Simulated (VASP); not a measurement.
# YbTl3 (Pm-3m) in VASP: notebook

Runs on YbTl3. Level: r2SCAN. Tasks: single point.

Everything below comes from runs of VASP 6.6.1. Logs are shortened: lines on timing, memory, paths and dates and some standing lists are left out, and cuts for length are marked.

## (1) The cell of the first run

Symmetry: Pm-3m, No. 221, cubic system. The conventional cell has a = 4.860 Å, b = 4.860 Å, c = 4.860 Å, α = 90.00°, β = 90.00°, γ = 90.00°. Yb (site symmetry m-3m) has 12 Tl at 3.44 Å within 4.5 Å. Tl (site symmetry 4/mmm) has 4 Yb at 3.44 Å and 8 Tl at 3.44 Å within 4.5 Å.

## (2) Single point, r2SCAN

POSCAR reads:

```
YbTl3
1.0
    4.8595360000      0.0000000000      0.0000000000
    0.0000000000      4.8595360000      0.0000000000
    0.0000000000      0.0000000000      4.8595360000
Yb Tl
1 3
Direct
    0.0000000000      0.0000000000      0.0000000000
    0.0000000000      0.5000000000      0.5000000000
    0.5000000000      0.0000000000      0.5000000000
    0.5000000000      0.5000000000      0.0000000000
```

INCAR.step1 reads:

```
PREC = Accurate ; ENCUT = 520
ISMEAR = 0 ; SIGMA = 0.1
LREAL = False ; LASPH = True
NELM = 100 ; NBANDS = 40
GGA = PE ; ALGO = Normal
EDIFF = 1E-4 ; LWAVE = True
LCHARG = False
```

INCAR.step2 reads:

```
PREC = Accurate ; ENCUT = 520
EDIFF = 1E-6 ; ISMEAR = 0
SIGMA = 0.1 ; LREAL = False
LASPH = True ; NELM = 100
ALGO = Normal ; ISIF = 2
LWAVE = False ; LCHARG = False
METAGGA = R2SCAN ; LMIXTAU = True
NBANDS = 40 ; ISTART = 1
```

KPOINTS reads:

```
Automatic mesh
0
Gamma
  3 3 3
```

Potentials or basis: VASP PAW PBE potentials, release 64 (Yb, Tl_d).

The run is started by

```sh
$ cat potpaw_PBE.64/Yb/POTCAR potpaw_PBE.64/Tl_d/POTCAR > POTCAR
$ cp INCAR.step1 INCAR
$ mpirun -np 1 vasp_std > vasp.out
$ cp INCAR.step2 INCAR
$ mpirun -np 1 vasp_std > vasp.out
```

OUTCAR:

```text
PREC = Accurate
   ENCUT = 520
   EDIFF = 1E-6
   ISMEAR = 0
   LREAL = False
   LASPH = True
   NELM = 100
   ISIF = 2
   METAGGA = R2SCAN
   ISTART = 1

 ion  position               nearest neighbor table
   1  0.000  0.000  0.000-   2 3.44   3 3.44   4 3.44   2 3.44   3 3.44   2 3.44   4 3.44   2 3.44
                             3 3.44   4 3.44   3 3.44   4 3.44
   2  0.000  0.500  0.500-   1 3.44   3 3.44   4 3.44   1 3.44   4 3.44   1 3.44   3 3.44   1 3.44
                             3 3.44   4 3.44   4 3.44   3 3.44
   3  0.500  0.000  0.500-   1 3.44   2 3.44   4 3.44   1 3.44   4 3.44   2 3.44   4 3.44   4 3.44
                             1 3.44   2 3.44   1 3.44   2 3.44
   4  0.500  0.500  0.000-   1 3.44   2 3.44   3 3.44   2 3.44   3 3.44   1 3.44   3 3.44   3 3.44
                             1 3.44   2 3.44   2 3.44   1 3.44

  LATTYP: Found a simple cubic cell.
 ALAT       =     4.8595360000

  Lattice vectors:

 A1 = (   4.8595360000,   0.0000000000,   0.0000000000)
 A2 = (   0.0000000000,   4.8595360000,   0.0000000000)
 A3 = (   0.0000000000,   0.0000000000,   4.8595360000)

Analysis of symmetry for initial positions (statically):
=====================================================================
 Subroutine PRICEL returns:
 Original cell was already a primitive cell.

 Routine SETGRP: Setting up the symmetry group for a
 simple cubic supercell.

 Subroutine GETGRP returns: Found 48 space group operations
 (whereof 48 operations were pure point group operations)
 out of a pool of 48 trial point group operations.

The static configuration has the point symmetry O_h .

Analysis of symmetry for dynamics (positions and initial velocities):
=====================================================================
 Subroutine PRICEL returns:
 Original cell was already a primitive cell.

 Routine SETGRP: Setting up the symmetry group for a
 simple cubic supercell.

 Subroutine GETGRP returns: Found 48 space group operations
 (whereof 48 operations were pure point group operations)
 out of a pool of 48 trial point group operations.

The dynamic configuration has the point symmetry O_h .

 Subroutine INISYM returns: Found 48 space group operations
 (whereof 48 operations are pure point group operations),
 and found     1 'primitive' translations

----------------------------------------------------------------------------------------
[... 74 lines left out ...]
   ENCUT  =  520.0 eV  38.22 Ry    6.18 a.u.   9.04  9.04  9.04*2*pi/ulx,y,z
   NELM   =    100;   NELMIN=  2; NELMDL=  0     # of ELM steps
   EDIFF  = 0.1E-05   stopping-criterion for ELM
   LREAL  =      F    real-space projection
   EDIFFG = 0.1E-04   stopping-criterion for IOM
   NSW    =      0    number of steps for IOM
   IBRION =     -1    ionic relax: 0-MD 1-quasi-New 2-CG
   NFREE  =      0    steps in history (QN), initial steepest desc. (CG)
   ISIF   =      2    stress and relaxation
   ISYM   =      2    0-nonsym 1-usesym 2-fastsym
   POTIM  = 0.5000    time-step for ionic-motion
   TEBEG  =    0.0;   TEEND  =   0.0 temperature during run
   PSTRESS=    0.0 pullay stress
   NELECT =      63.0000    total number of electrons
   NUPDOWN=      -1.0000    fix difference up-down
   EMIN   =  10.00;   EMAX   =-10.00  energy-range for DOS
   EFERMI =   0.00;   METHOD = LEGACY
   ISMEAR =     0;   SIGMA  =   0.10  broadening in eV -4-tet -1-fermi 0-gaus
   EFERMI_NEDOS =   21; number of points for ismear=-14 and -15
   IALGO  =     38    algorithm
   IMIX   =      4    mixing-type and parameters
     AMIX     =   0.40;   BMIX     =  1.00
     AMIX_MAG =   1.60;   BMIX_MAG =  1.00
  volume/ion in A,a.u.               =      28.69       193.61
  Fermi-wavevector in a.u.,A,eV,Ry     =   1.340480  2.533139 24.448112  1.796886
  Thomas-Fermi vector in A             =   2.468789
   LORBIT       =      0    0 simple, 1 ext, 2 COOP (PROOUT), +10 PAW based schemes
   METAGGA = R2SCAN    functional components
   LHFCALC =     F    Hartree Fock is set to
   AEXX    =    0.0000 exact exchange contribution
   IVDW    =     0    specifies the selected vdW correction
   LEPSILON=     F    determine dielectric tensor
   LRPA    =     F    only Hartree local field effects (RPA)
 non-spin polarized calculation
 Gauss-broadening in eV      SIGMA  =   0.10
  energy-cutoff  :      520.00
  volume of cell :      114.76
 maximum number of plane-waves:      3109
   NGX = 19   NGY = 19   NGZ = 19

 number of electron      63.0000017 magnetization

 Free energy of the ion-electron system (eV)
  ---------------------------------------------------
  ext. energy  EPLUGINS =         0.00000000
  ---------------------------------------------------
  free energy    TOTEN  =      -196.05728576 eV

  energy without entropy =     -196.03337585  energy(sigma->0) =     -196.04533080

 E-fermi :   5.3663     XC(G=0): -10.9907

 val. band max:        5.3231077617   @ k =   0.3333   0.3333   0.0000
 cond. band min:       5.6026447120   @ k =   0.3333   0.3333   0.0000
 fundamental gap:      0.2795369503
 Fermi energy:         5.3662565537

 k-point     1 :       0.0000    0.0000    0.0000
  band No.  band energies     occupation
      1     -48.0706      2.00000
      2     -19.8170      2.00000
      3     -19.8170      2.00000
      4     -19.8170      2.00000
      5      -6.8367      2.00000
      6      -6.8367      2.00000
[... 161 lines left out ...]
     39      11.0854      0.00000
     40      12.1186      0.00000

------------------------ aborting loop because EDIFF is reached ----------------------------------------

  FORCE on cell =-STRESS in cart. coord.  units (eV):
  Direction    XX          YY          ZZ          XY          YZ          ZX
  --------------------------------------------------------------------------------------
  -------------------------------------------------------------------------------------
  Total       -1.8012710     -1.8012710     -1.8012710     -0.0000000      0.0000000      0.0000000
  in kB      -25.1481029    -25.1481029    -25.1481029     -0.0000000      0.0000000      0.0000000
  external PRESSURE =     -25.1481029 kB  Pullay stress =       0.0000000 kB

 VOLUME and BASIS-vectors are now :
 -----------------------------------------------------------------------------
  energy-cutoff  :      520.00
  volume of cell :      114.76
      direct lattice vectors                 reciprocal lattice vectors
     4.859536000  0.000000000  0.000000000     0.205780963  0.000000000  0.000000000
     0.000000000  4.859536000  0.000000000     0.000000000  0.205780963  0.000000000
     0.000000000  0.000000000  4.859536000     0.000000000  0.000000000  0.205780963

 POSITION                                       TOTAL-FORCE (eV/Angst)
 -----------------------------------------------------------------------------------
      0.00000      0.00000      0.00000         0.000000      0.000000      0.000000
      0.00000      2.42977      2.42977         0.000000      0.000000      0.000000
      2.42977      0.00000      2.42977         0.000000      0.000000      0.000000
      2.42977      2.42977      0.00000         0.000000      0.000000      0.000000
 -----------------------------------------------------------------------------------
    total drift:                                0.000000      0.000000      0.000000

  FREE ENERGIE OF THE ION-ELECTRON SYSTEM (eV)
  ---------------------------------------------------
  free  energy   TOTEN  =      -196.0572857626 eV

  energy  without entropy=     -196.0333758473  energy(sigma->0) =     -196.04533080
```

OUTCAR.step1:

```text
PREC = Accurate
   ENCUT = 520
   ISMEAR = 0
   LREAL = False
   LASPH = True
[... 380 lines left out ...]
      0.00000      0.00000      0.00000         0.000000      0.000000      0.000000
      0.00000      2.42977      2.42977         0.000000      0.000000      0.000000
      2.42977      0.00000      2.42977         0.000000      0.000000      0.000000
      2.42977      2.42977      0.00000         0.000000      0.000000      0.000000
 -----------------------------------------------------------------------------------
    total drift:                                0.000000      0.000000      0.000000

  FREE ENERGIE OF THE ION-ELECTRON SYSTEM (eV)
  ---------------------------------------------------
  free  energy   TOTEN  =       -10.9417473088 eV

  energy  without entropy=      -10.9167065466  energy(sigma->0) =      -10.92922693
```

OSZICAR.step1:

```text
N       E                     dE             d eps       ncg     rms          rms(c)
DAV:   1     0.454637235734E+03    0.45464E+03   -0.27749E+04   504   0.857E+03
DAV:   2     0.370586721835E+02   -0.41758E+03   -0.39426E+03   496   0.109E+03
DAV:   3    -0.585070484513E+01   -0.42909E+02   -0.41354E+02   480   0.162E+02
[... 25 lines left out ...]
DAV:  29    -0.109442922158E+02    0.28574E-02   -0.67537E-03   496   0.154E+00    0.814E-01
DAV:  30    -0.109426707839E+02    0.16214E-02   -0.62433E-04   368   0.468E-01    0.470E-01
DAV:  31    -0.109419250211E+02    0.74576E-03   -0.13207E-04   232   0.410E-01    0.215E-01
DAV:  32    -0.109417771303E+02    0.14789E-03   -0.12250E-04   200   0.206E-01    0.103E-01
DAV:  33    -0.109417473088E+02    0.29821E-04   -0.22733E-04   240   0.154E-01
   1 F= -.10941747E+02 E0= -.10929227E+02  d E =-.250408E-01
```

It took 6.4 min on 1 thread of Intel Xeon 8259CL, shared host; peak memory 0.24 GiB.

What came out:

```
Free energy            : -196.0573 eV
Pressure               : -2.5 GPa
Band gap on the k mesh : zero (an odd number of electrons rules out a gap without spin polarisation)
```

Caveat: the k points lie up to 0.43 Å⁻¹ apart, too coarse for converged energies and pressures of a metal; the PAW data sets were made with another functional, which shifts forces and pressure a little; spin-orbit coupling is left out, which moves the levels of the heavy elements.

## (3) Single point, r2SCAN

POSCAR is that of step 2.

INCAR.step1 reads:

```
SYSTEM = YbTl3
  PREC = Accurate
  ENCUT = 520
  ISMEAR = 0
  SIGMA = 0.1
  LREAL = .False.
  LASPH = .True.
  NELM = 100
  NBANDS = 40
  GGA = PE
  ALGO = Normal
  EDIFF = 1E-4
  LWAVE = .True.
  LCHARG = .False.
```

INCAR.step2 reads:

```
SYSTEM = YbTl3
  PREC = Accurate
  ENCUT = 520
  EDIFF = 1E-7
  ISMEAR = 0
  SIGMA = 0.1
  LREAL = .False.
  LASPH = .True.
  NELM = 100
  ALGO = Normal
  ISIF = 2
  LWAVE = .False.
  LCHARG = .False.
  METAGGA = R2SCAN
  LMIXTAU = .True.
  NBANDS = 40
  ISTART = 1
```

KPOINTS reads:

```
regular mesh
0
Gamma
  3 3 3
  0 0 0
```

Potentials or basis: VASP PAW PBE potentials, release 64 (Yb, Tl_d).

The run is started by

```sh
$ cat potpaw_PBE.64/Yb/POTCAR potpaw_PBE.64/Tl_d/POTCAR > POTCAR
$ cp INCAR.step1 INCAR
$ mpirun -np 1 vasp_std > vasp.out
$ cp INCAR.step2 INCAR
$ mpirun -np 1 vasp_std > vasp.out
```

Wall time 5.8 min (1 thread of Intel Xeon 8259CL, shared host); peak memory 0.25 GiB.

Results (log left out):

```yaml
Free_energy: -196.0573 eV
Pressure: -2.6 GPa
Band_gap_on_the_k_mesh: zero (an odd number of electrons rules out a gap without spin polarisation)
```

Levels at points of the mesh, in eV from the Fermi level:
```csv
k point,band 28,band 29,band 30,band 31,band 32,band 33,band 34,band 35
"(0.00, 0.00, 0.00)",-0.38,-0.36,-0.27,-0.27,-0.27,3.11,3.72,3.72
```

Caveat: the k points lie up to 0.43 Å⁻¹ apart, too coarse for converged energies and pressures of a metal; the PAW data sets were made with another functional, which shifts forces and pressure a little; spin-orbit coupling is left out, which moves the levels of the heavy elements. Spin polarisation is off, so any magnetic state and its effect on volume and gap are missing.

The gap in the log of VASP goes by the Fermi energy; the results here count the filled bands.